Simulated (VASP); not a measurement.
# YTe in VASP: notebook, part 3 of 3

VASP 6.6.1. Earlier steps stand in the parts before.

### 5 Electric field gradients, PBEsol (equal xy, yz and zx shear strains of -1 %)

Contents of INCAR:

```
PREC = Accurate
ENCUT = 520
EDIFF = 1E-8
ISMEAR = -1
SIGMA = 0.05
LREAL = False
LASPH = True
NELM = 80
ALGO = Normal
ISIF = 2
LWAVE = False
LCHARG = False
GGA = PS
LEFG = True
NBANDS = 16
```

Contents of KPOINTS:

```
regular mesh
0
Gamma
  12 12 12
```

Contents of POSCAR:

```
YTe
1.0
   -0.0304750000      3.0322625000      3.0322625000
    3.0322625000     -0.0304750000      3.0322625000
    3.0322625000      3.0322625000     -0.0304750000
Y Te
1 1
Direct
    0.0000000000      0.0000000000      0.0000000000
    0.5000000000      0.5000000000      0.5000000000
```

Potentials or basis: VASP PAW PBE potentials, release 64 (Y_sv, Te).

Command:

```sh
$ cat potpaw_PBE.64/Y_sv/POTCAR potpaw_PBE.64/Te/POTCAR > POTCAR
$ mpirun -np 1 vasp_std > vasp.out
```

OUTCAR:

```text
PREC = Accurate
   ENCUT = 520
   EDIFF = 1E-8
   ISMEAR = -1
   LREAL = False
   LASPH = True
   NELM = 80
   ISIF = 2
   GGA = PS

 ion  position               nearest neighbor table
   1  0.000  0.000  0.000-   2 3.05   2 3.05   2 3.05   2 3.05   2 3.05   2 3.05
   2  0.500  0.500  0.500-   1 3.05   1 3.05   1 3.05   1 3.05   1 3.05   1 3.05

  LATTYP: Found a trigonal (rhomboedric) cell.
 ALAT       =     4.2883750376
 COS(alpha) =     0.4899250057

  Lattice vectors:

 A1 = (  -0.0304750000,   3.0322625000,   3.0322625000)
 A2 = (   3.0322625000,  -0.0304750000,   3.0322625000)
 A3 = (   3.0322625000,   3.0322625000,  -0.0304750000)

Analysis of symmetry for initial positions (statically):
=====================================================================
 Subroutine PRICEL returns:
 Original cell was already a primitive cell.

 Routine SETGRP: Setting up the symmetry group for a
 trigonal (rhombohedral) supercell.

 Subroutine GETGRP returns: Found 12 space group operations
 (whereof 12 operations were pure point group operations)
 out of a pool of 12 trial point group operations.

The static configuration has the point symmetry D_3d.

Analysis of symmetry for dynamics (positions and initial velocities):
=====================================================================
 Subroutine PRICEL returns:
 Original cell was already a primitive cell.

 Routine SETGRP: Setting up the symmetry group for a
 trigonal (rhombohedral) supercell.

 Subroutine GETGRP returns: Found 12 space group operations
 (whereof 12 operations were pure point group operations)
 out of a pool of 12 trial point group operations.

The dynamic configuration has the point symmetry D_3d.

[... 149 lines left out ...]
 fundamental gap:      0.0513290043
 Fermi energy:         6.8885124534

 k-point     1 :       0.0000    0.0000    0.0000
  band No.  band energies     occupation
      1     -36.7985      2.00000
      2     -16.8187      2.00000
      3     -16.8187      2.00000
      4     -16.8108      2.00000
      5      -6.3810      2.00000
      6       4.6685      2.00000
[... 433 lines left out ...]
      3     -16.8471      2.00000
      4     -16.8247      2.00000
      5      -5.2866      2.00000
      6       0.8596      2.00000
[... 8 lines left out ...]
     15      12.9693      0.00000
     16      13.3506      0.00000

 [... further k-points ...]
[... 5 lines left out ...]
  --------------------------------------------------------------------------------------
  -------------------------------------------------------------------------------------
  Total       -0.1614512     -0.1614512     -0.1614512      0.0374322      0.0374322      0.0374322
  in kB       -4.5700747     -4.5700747     -4.5700747      1.0595633      1.0595633      1.0595633
  external PRESSURE =      -4.5700747 kB  Pullay stress =       0.0000000 kB

 VOLUME and BASIS-vectors are now :
 -----------------------------------------------------------------------------
  energy-cutoff  :      520.00
  volume of cell :       56.60
      direct lattice vectors                 reciprocal lattice vectors
    -0.030475000  3.032262500  3.032262500    -0.162428137  0.164077154  0.164077154
     3.032262500 -0.030475000  3.032262500     0.164077154 -0.162428137  0.164077154
     3.032262500  3.032262500 -0.030475000     0.164077154  0.164077154 -0.162428137

 POSITION                                       TOTAL-FORCE (eV/Angst)
 -----------------------------------------------------------------------------------
      0.00000      0.00000      0.00000         0.000000      0.000000      0.000000
      3.01702      3.01702      3.01702        -0.000000      0.000000     -0.000000
 -----------------------------------------------------------------------------------
    total drift:                                0.000000     -0.000000     -0.000000

  FREE ENERGIE OF THE ION-ELECTRON SYSTEM (eV)
  ---------------------------------------------------
  free  energy   TOTEN  =       -13.0972425205 eV

  energy  without entropy=      -13.0902277366  energy(sigma->0) =      -13.09373513

 Electric field gradients (V/A^2)
---------------------------------------------------------------------
 ion       V_xx      V_yy      V_zz      V_xy      V_xz      V_yz
---------------------------------------------------------------------
   1       0.000    -0.000    -0.000     0.272     0.272     0.272
   2      -0.000     0.000    -0.000    -3.282    -3.282    -3.282
---------------------------------------------------------------------

 Electric field gradients after diagonalization (V/A^2)
 (convention: |V_zz| > |V_xx| > |V_yy|)
----------------------------------------------------------------------
 ion       V_xx      V_yy      V_zz     asymmetry (V_yy - V_xx)/ V_zz
----------------------------------------------------------------------
   1      -0.272    -0.272     0.543       0.000
   2       3.282     3.282    -6.565       0.000
----------------------------------------------------------------------

           NMR quadrupolar parameters

 Cq : quadrupolar parameter    Cq=e*Q*V_zz/h
 eta: asymmetry parameters     (V_yy - V_xx)/ V_zz
 Q  : nuclear electric quadrupole moment in mb (millibarn)
----------------------------------------------------------------------
 ion       Cq(MHz)       eta       Q (mb)
----------------------------------------------------------------------
   1       0.001       0.000       1.000
   2      -0.016       0.000       1.000
----------------------------------------------------------------------
```

OSZICAR:

```text
N       E                     dE             d eps       ncg     rms          rms(c)
DAV:   1     0.554492898988E+02    0.55449E+02   -0.75722E+03  6048   0.940E+02
DAV:   2    -0.104995160314E+02   -0.65949E+02   -0.62795E+02  8240   0.192E+02
DAV:   3    -0.135075586364E+02   -0.30080E+01   -0.29849E+01  8272   0.312E+01
DAV:   4    -0.136061272776E+02   -0.98569E-01   -0.98525E-01  8272   0.555E+00
DAV:   5    -0.136076032037E+02   -0.14759E-02   -0.14759E-02  8200   0.624E-01    0.230E+01
DAV:   6    -0.131628786457E+02    0.44472E+00   -0.57826E-01  7136   0.428E+00    0.163E+01
DAV:   7    -0.131178959094E+02    0.44983E-01   -0.45934E-01  8248   0.380E+00    0.301E+00
DAV:   8    -0.130979078934E+02    0.19988E-01   -0.12047E-01  6592   0.208E+00    0.341E-01
DAV:   9    -0.130974498331E+02    0.45806E-03   -0.57762E-03  7280   0.506E-01    0.249E-01
DAV:  10    -0.130972515429E+02    0.19829E-03   -0.60707E-04  7688   0.140E-01    0.179E-01
DAV:  11    -0.130972422376E+02    0.93053E-05   -0.78248E-05  7032   0.676E-02    0.553E-02
DAV:  12    -0.130972429796E+02   -0.74198E-06   -0.80329E-06  7976   0.188E-02    0.501E-02
DAV:  13    -0.130972431273E+02   -0.14770E-06   -0.95478E-06  9808   0.189E-02    0.155E-02
DAV:  14    -0.130972429722E+02    0.15507E-06   -0.55304E-07  7280   0.521E-03    0.109E-02
DAV:  15    -0.130972424970E+02    0.47516E-06   -0.53429E-07  9344   0.414E-03    0.141E-03
DAV:  16    -0.130972425124E+02   -0.15319E-07   -0.11219E-08  5888   0.733E-04    0.118E-03
DAV:  17    -0.130972425205E+02   -0.81213E-08   -0.23689E-09  3704   0.355E-04
   1 F= -.13097243E+02 E0= -.13093735E+02  d E =-.701478E-02
```

stdout:

```text
POSCAR found type information on POSCAR Y Te
 POSCAR found :  2 types and       2 ions
 scaLAPACK will be used
 -----------------------------------------------------------------------------
|                                                                             |
|                                                                             |
|     You enforced a specific xc type in the INCAR file but a different       |
|     I HOPE YOU KNOW WHAT YOU ARE DOING!                                     |
|                                                                             |
 -----------------------------------------------------------------------------

 LDA part: xc-table for (Slater+PW92), standard interpolation
 POSCAR, INCAR and KPOINTS ok, starting setup
 FFT: planning ... GRIDC
 FFT: planning ... GRID_SOFT
 FFT: planning ... GRID
 WAVECAR not read
 entering main loop
ion   1

ion   2
```

Run time: 73 s. Hardware: 1 thread of Intel Xeon 6975P-C (Granite Rapids), shared host; peak memory 0.33 GiB.

Results:

- Free energy: -13.0972 eV
- Pressure: -0.5 GPa
- Band gap on the k mesh: zero (an odd number of electrons rules out a gap without spin polarisation)
- Largest electric field gradient by atom: Y +0.5; Te -6.6 V/Å²

Stress tensor (GPa, compression positive):
```
-0.46  0.11  0.11
 0.11 -0.46  0.11
 0.11  0.11 -0.46
```

Levels at points of the mesh, in eV from the Fermi level:
```
           k point  band 4  band 5  band 6  band 7  band 8  band 9  band 10  band 11  band 12  band 13
(0.00, 0.00, 0.00)  -23.70  -13.27   -2.22   -2.22   -2.13   -0.33    -0.33    -0.21     0.33     0.33
(0.50, 0.00, 0.00)  -23.71  -12.13   -6.38   -4.18   -4.10    1.56     1.70     1.76     1.95     4.49
(0.50, 0.50, 0.00)  -23.74  -12.43   -5.15   -3.38   -3.29   -1.95     1.25     1.44     2.56     2.56
(0.50, 0.50, 0.50)  -23.71  -12.10   -6.36   -4.22   -4.22    1.49     1.80     1.80     1.95     4.48
```

Electric field gradients, principal values (V/Å²):
```tsv
atom	least	middle	greatest (by size)
1 Y	-0.272	-0.272	0.543
2 Te	3.282	3.282	-6.565
```

Caveat: the cell differs from its parent crystal (equal xy, yz and zx shear strains of -1 %); without QUAD_EFG the Cq values of the log hold for a quadrupole moment of 1 mb, not for the nuclei; the PAW data sets were made with another functional, which shifts forces and pressure a little; spin-orbit coupling is left out, which moves the levels of the heavy elements.

### 6 Electric field gradients, PBEsol (equal xy, yz and zx shear strains of -1 %)

Contents of INCAR:

```
SYSTEM = YTe
PREC = Accurate
ENCUT = 520
EDIFF = 1E-8
ISMEAR = -1
SIGMA = 0.05
LREAL = .FALSE.
LASPH = .TRUE.
NELM = 60
ALGO = Normal
ISIF = 2
LWAVE = .FALSE.
LCHARG = .FALSE.
GGA = PS
LEFG = .TRUE.
NBANDS = 16
```

Contents of KPOINTS:

```
regular mesh
0
G
  12 12 12
  0 0 0
```

POSCAR is that of step 5.

Potentials or basis: VASP PAW PBE potentials, release 64 (Y_sv, Te).

Command:

```sh
$ cat potpaw_PBE.64/Y_sv/POTCAR potpaw_PBE.64/Te/POTCAR > POTCAR
$ mpirun -np 1 vasp_std > vasp.out
```

OUTCAR:

```text
SYSTEM = YTe
   PREC = Accurate
   ENCUT = 520
   EDIFF = 1E-8
   ISMEAR = -1
   LREAL = .FALSE.
   LASPH = .TRUE.
   NELM = 60
   ISIF = 2
   GGA = PS

 ion  position               nearest neighbor table
   1  0.000  0.000  0.000-   2 3.05   2 3.05   2 3.05   2 3.05   2 3.05   2 3.05
   2  0.500  0.500  0.500-   1 3.05   1 3.05   1 3.05   1 3.05   1 3.05   1 3.05

  LATTYP: Found a trigonal (rhomboedric) cell.
 ALAT       =     4.2883750376
 COS(alpha) =     0.4899250057

  Lattice vectors:

 A1 = (  -0.0304750000,   3.0322625000,   3.0322625000)
 A2 = (   3.0322625000,  -0.0304750000,   3.0322625000)
 A3 = (   3.0322625000,   3.0322625000,  -0.0304750000)

Analysis of symmetry for initial positions (statically):
=====================================================================
 Subroutine PRICEL returns:
 Original cell was already a primitive cell.

 Routine SETGRP: Setting up the symmetry group for a
[... 646 lines left out ...]
      direct lattice vectors                 reciprocal lattice vectors
    -0.030475000  3.032262500  3.032262500    -0.162428137  0.164077154  0.164077154
     3.032262500 -0.030475000  3.032262500     0.164077154 -0.162428137  0.164077154
     3.032262500  3.032262500 -0.030475000     0.164077154  0.164077154 -0.162428137

 POSITION                                       TOTAL-FORCE (eV/Angst)
 -----------------------------------------------------------------------------------
      0.00000      0.00000      0.00000         0.000000      0.000000      0.000000
      3.01702      3.01702      3.01702        -0.000000      0.000000     -0.000000
 -----------------------------------------------------------------------------------
    total drift:                                0.000000     -0.000000     -0.000000

  FREE ENERGIE OF THE ION-ELECTRON SYSTEM (eV)
  ---------------------------------------------------
  free  energy   TOTEN  =       -13.0972425205 eV

  energy  without entropy=      -13.0902277366  energy(sigma->0) =      -13.09373513

 Electric field gradients (V/A^2)
---------------------------------------------------------------------
 ion       V_xx      V_yy      V_zz      V_xy      V_xz      V_yz
---------------------------------------------------------------------
   1       0.000    -0.000    -0.000     0.272     0.272     0.272
   2      -0.000     0.000    -0.000    -3.282    -3.282    -3.282
---------------------------------------------------------------------

 Electric field gradients after diagonalization (V/A^2)
 (convention: |V_zz| > |V_xx| > |V_yy|)
----------------------------------------------------------------------
 ion       V_xx      V_yy      V_zz     asymmetry (V_yy - V_xx)/ V_zz
----------------------------------------------------------------------
   1      -0.272    -0.272     0.543       0.000
   2       3.282     3.282    -6.565       0.000
----------------------------------------------------------------------

           NMR quadrupolar parameters

 Cq : quadrupolar parameter    Cq=e*Q*V_zz/h
 eta: asymmetry parameters     (V_yy - V_xx)/ V_zz
 Q  : nuclear electric quadrupole moment in mb (millibarn)
----------------------------------------------------------------------
 ion       Cq(MHz)       eta       Q (mb)
----------------------------------------------------------------------
   1       0.001       0.000       1.000
   2      -0.016       0.000       1.000
----------------------------------------------------------------------
```

OSZICAR:

```text
N       E                     dE             d eps       ncg     rms          rms(c)
DAV:   1     0.554492898988E+02    0.55449E+02   -0.75722E+03  6048   0.940E+02
DAV:   2    -0.104995160314E+02   -0.65949E+02   -0.62795E+02  8240   0.192E+02
DAV:   3    -0.135075586364E+02   -0.30080E+01   -0.29849E+01  8272   0.312E+01
DAV:   4    -0.136061272776E+02   -0.98569E-01   -0.98525E-01  8272   0.555E+00
DAV:   5    -0.136076032037E+02   -0.14759E-02   -0.14759E-02  8200   0.624E-01    0.230E+01
DAV:   6    -0.131628786457E+02    0.44472E+00   -0.57826E-01  7136   0.428E+00    0.163E+01
DAV:   7    -0.131178959094E+02    0.44983E-01   -0.45934E-01  8248   0.380E+00    0.301E+00
DAV:   8    -0.130979078934E+02    0.19988E-01   -0.12047E-01  6592   0.208E+00    0.341E-01
DAV:   9    -0.130974498331E+02    0.45806E-03   -0.57762E-03  7280   0.506E-01    0.249E-01
DAV:  10    -0.130972515429E+02    0.19829E-03   -0.60707E-04  7688   0.140E-01    0.179E-01
DAV:  11    -0.130972422376E+02    0.93053E-05   -0.78248E-05  7032   0.676E-02    0.553E-02
DAV:  12    -0.130972429796E+02   -0.74198E-06   -0.80329E-06  7976   0.188E-02    0.501E-02
DAV:  13    -0.130972431273E+02   -0.14770E-06   -0.95478E-06  9808   0.189E-02    0.155E-02
DAV:  14    -0.130972429722E+02    0.15507E-06   -0.55304E-07  7280   0.521E-03    0.109E-02
DAV:  15    -0.130972424970E+02    0.47516E-06   -0.53429E-07  9344   0.414E-03    0.141E-03
DAV:  16    -0.130972425124E+02   -0.15319E-07   -0.11219E-08  5888   0.733E-04    0.118E-03
DAV:  17    -0.130972425205E+02   -0.81213E-08   -0.23689E-09  3704   0.355E-04
   1 F= -.13097243E+02 E0= -.13093735E+02  d E =-.701478E-02
```

It took 68 s on 1 thread of Intel Xeon 6975P-C (Granite Rapids), shared host; peak memory 0.33 GiB.

What came out:

```
Free energy                             : -13.0972 eV
Pressure                                : -0.5 GPa
Band gap on the k mesh                  : zero (an odd number of electrons rules out a gap without spin polarisation)
Largest electric field gradient by atom : Y +0.5; Te -6.6 V/Å²
```

Stress tensor (GPa, compression positive):
```
-0.46  0.11  0.11
 0.11 -0.46  0.11
 0.11  0.11 -0.46
```

Levels at points of the mesh, in eV from the Fermi level:
| k point | band 5 | band 6 | band 7 | band 8 | band 9 | band 10 | band 11 | band 12 |
| --- | --- | --- | --- | --- | --- | --- | --- | --- |
| (0.00, 0.00, 0.00) | -13.27 | -2.22 | -2.22 | -2.13 | -0.33 | -0.33 | -0.21 | 0.33 |
| (0.50, 0.00, 0.00) | -12.13 | -6.38 | -4.18 | -4.10 | 1.56 | 1.70 | 1.76 | 1.95 |
| (0.50, 0.50, 0.00) | -12.43 | -5.15 | -3.38 | -3.29 | -1.95 | 1.25 | 1.44 | 2.56 |
| (0.50, 0.50, 0.50) | -12.10 | -6.36 | -4.22 | -4.22 | 1.49 | 1.80 | 1.80 | 1.95 |

Electric field gradients, principal values (V/Å²):
```csv
atom,least,middle,greatest (by size)
1 Y,-0.272,-0.272,0.543
2 Te,3.282,3.282,-6.565
```

Caveat: the cell differs from its parent crystal (equal xy, yz and zx shear strains of -1 %); without QUAD_EFG the Cq values of the log hold for a quadrupole moment of 1 mb, not for the nuclei; the PAW data sets were made with another functional, which shifts forces and pressure a little; spin-orbit coupling is left out, which moves the levels of the heavy elements.

### 7 Overview

| cell | gap on the mesh (eV) | pressure (GPa) |
| --- | --- | --- |
| a = 4.267, b = 4.267, c = 4.224 Å, angles 60.3, 60.3, 59.3°, 2 atoms | none | 2.6 |
| a = 4.288, b = 4.288, c = 4.267 Å, angles 60.2, 60.2, 59.7°, 2 atoms | none | 1.0 |
| a = 4.353, b = 4.353, c = 4.396 Å, angles 59.7, 59.7, 60.7°, 2 atoms | none | -2.8 |
| a = 4.288 Å, angles 60.7°, 2 atoms | none | -0.5 |

Alike in all rows: task electric field gradients; level PBEsol; potentials or basis VASP PAW PBE potentials, release 64 (Y_sv, Te); no spin polarisation; k mesh 12 × 12 × 12; cutoff (eV) 520; smearing fermi-dirac 0.05 eV.

Caveats: the PAW data sets were made with another functional, which shifts forces and pressure a little; spin-orbit coupling is left out, which moves the levels of the heavy elements.

Absolute energies hang on the potentials; compare differences alone.
